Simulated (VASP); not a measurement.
Set up this calculation in VASP 6.6.1, as the native input.

```yaml
Task: single point
Functional: LDA
Potentials_or_basis: VASP PAW LDA potentials, release 64 (Ba_sv, Zr_sv, O)
Cutoff: 520 eV
k_mesh: 6 × 6 × 6
Occupations: gaussian, width 0.05 eV
Spin: no spin polarisation
Dipole_correction: no
Further_INCAR_settings: ALGO = Normal; EDIFF = 1e-07; NBANDS = 28
```

The structure of BaZrO3 lies in POSCAR:

```
BaZrO3
1.0
    3.9193442992      0.0000000000      0.0000000000
    0.0000000000      4.0333992921      0.0000000000
    0.0000000000      0.0000000000      4.1474542849
Ba Zr O
1 1 3
Direct
    0.5000000000      0.5000000000      0.5000000000
    0.0000000000      0.0000000000      0.0000000000
    0.5000000000      0.0000000000      0.0000000000
    0.0000000000      0.5000000000      0.0000000000
    0.0000000000      0.0000000000      0.5000000000
```

The cell isn't the ideal one: normal strain along x -0.0550, normal strain along y -0.0275.

The input as run:

INCAR

```
  PREC = Accurate
  ENCUT = 520
  EDIFF = 1E-7
  ISMEAR = 0
  SIGMA = 0.05
  LREAL = F
  LASPH = T
  NELM = 80
  ALGO = Normal
  ISIF = 2
  LWAVE = F
  LCHARG = F
  GGA = CA
  NBANDS = 28
```

KPOINTS

```
regular mesh
0
Gamma
  6 6 6
```

Potentials or basis: VASP PAW LDA potentials, release 64 (Ba_sv, Zr_sv, O).

The run is started by

```sh
$ cat potpaw_LDA.64/Ba_sv/POTCAR potpaw_LDA.64/Zr_sv/POTCAR potpaw_LDA.64/O/POTCAR > POTCAR
$ mpirun -np 1 vasp_std > vasp.out
```

It gave:

```json
{"Pressure": "20.8 GPa", "Band gap on the k mesh": "3.01 eV, direct"}
```

Caveat: so large a pressure means that the cell lies far from this level's equilibrium, or that cutoff or potentials fall short; spin-orbit coupling is left out, which moves the levels of the heavy elements.

Wall time 44 s on 1 thread of Intel(R) Xeon(R) 6975P-C (Granite Rapids) (shared host), peak memory 0.23 GiB.
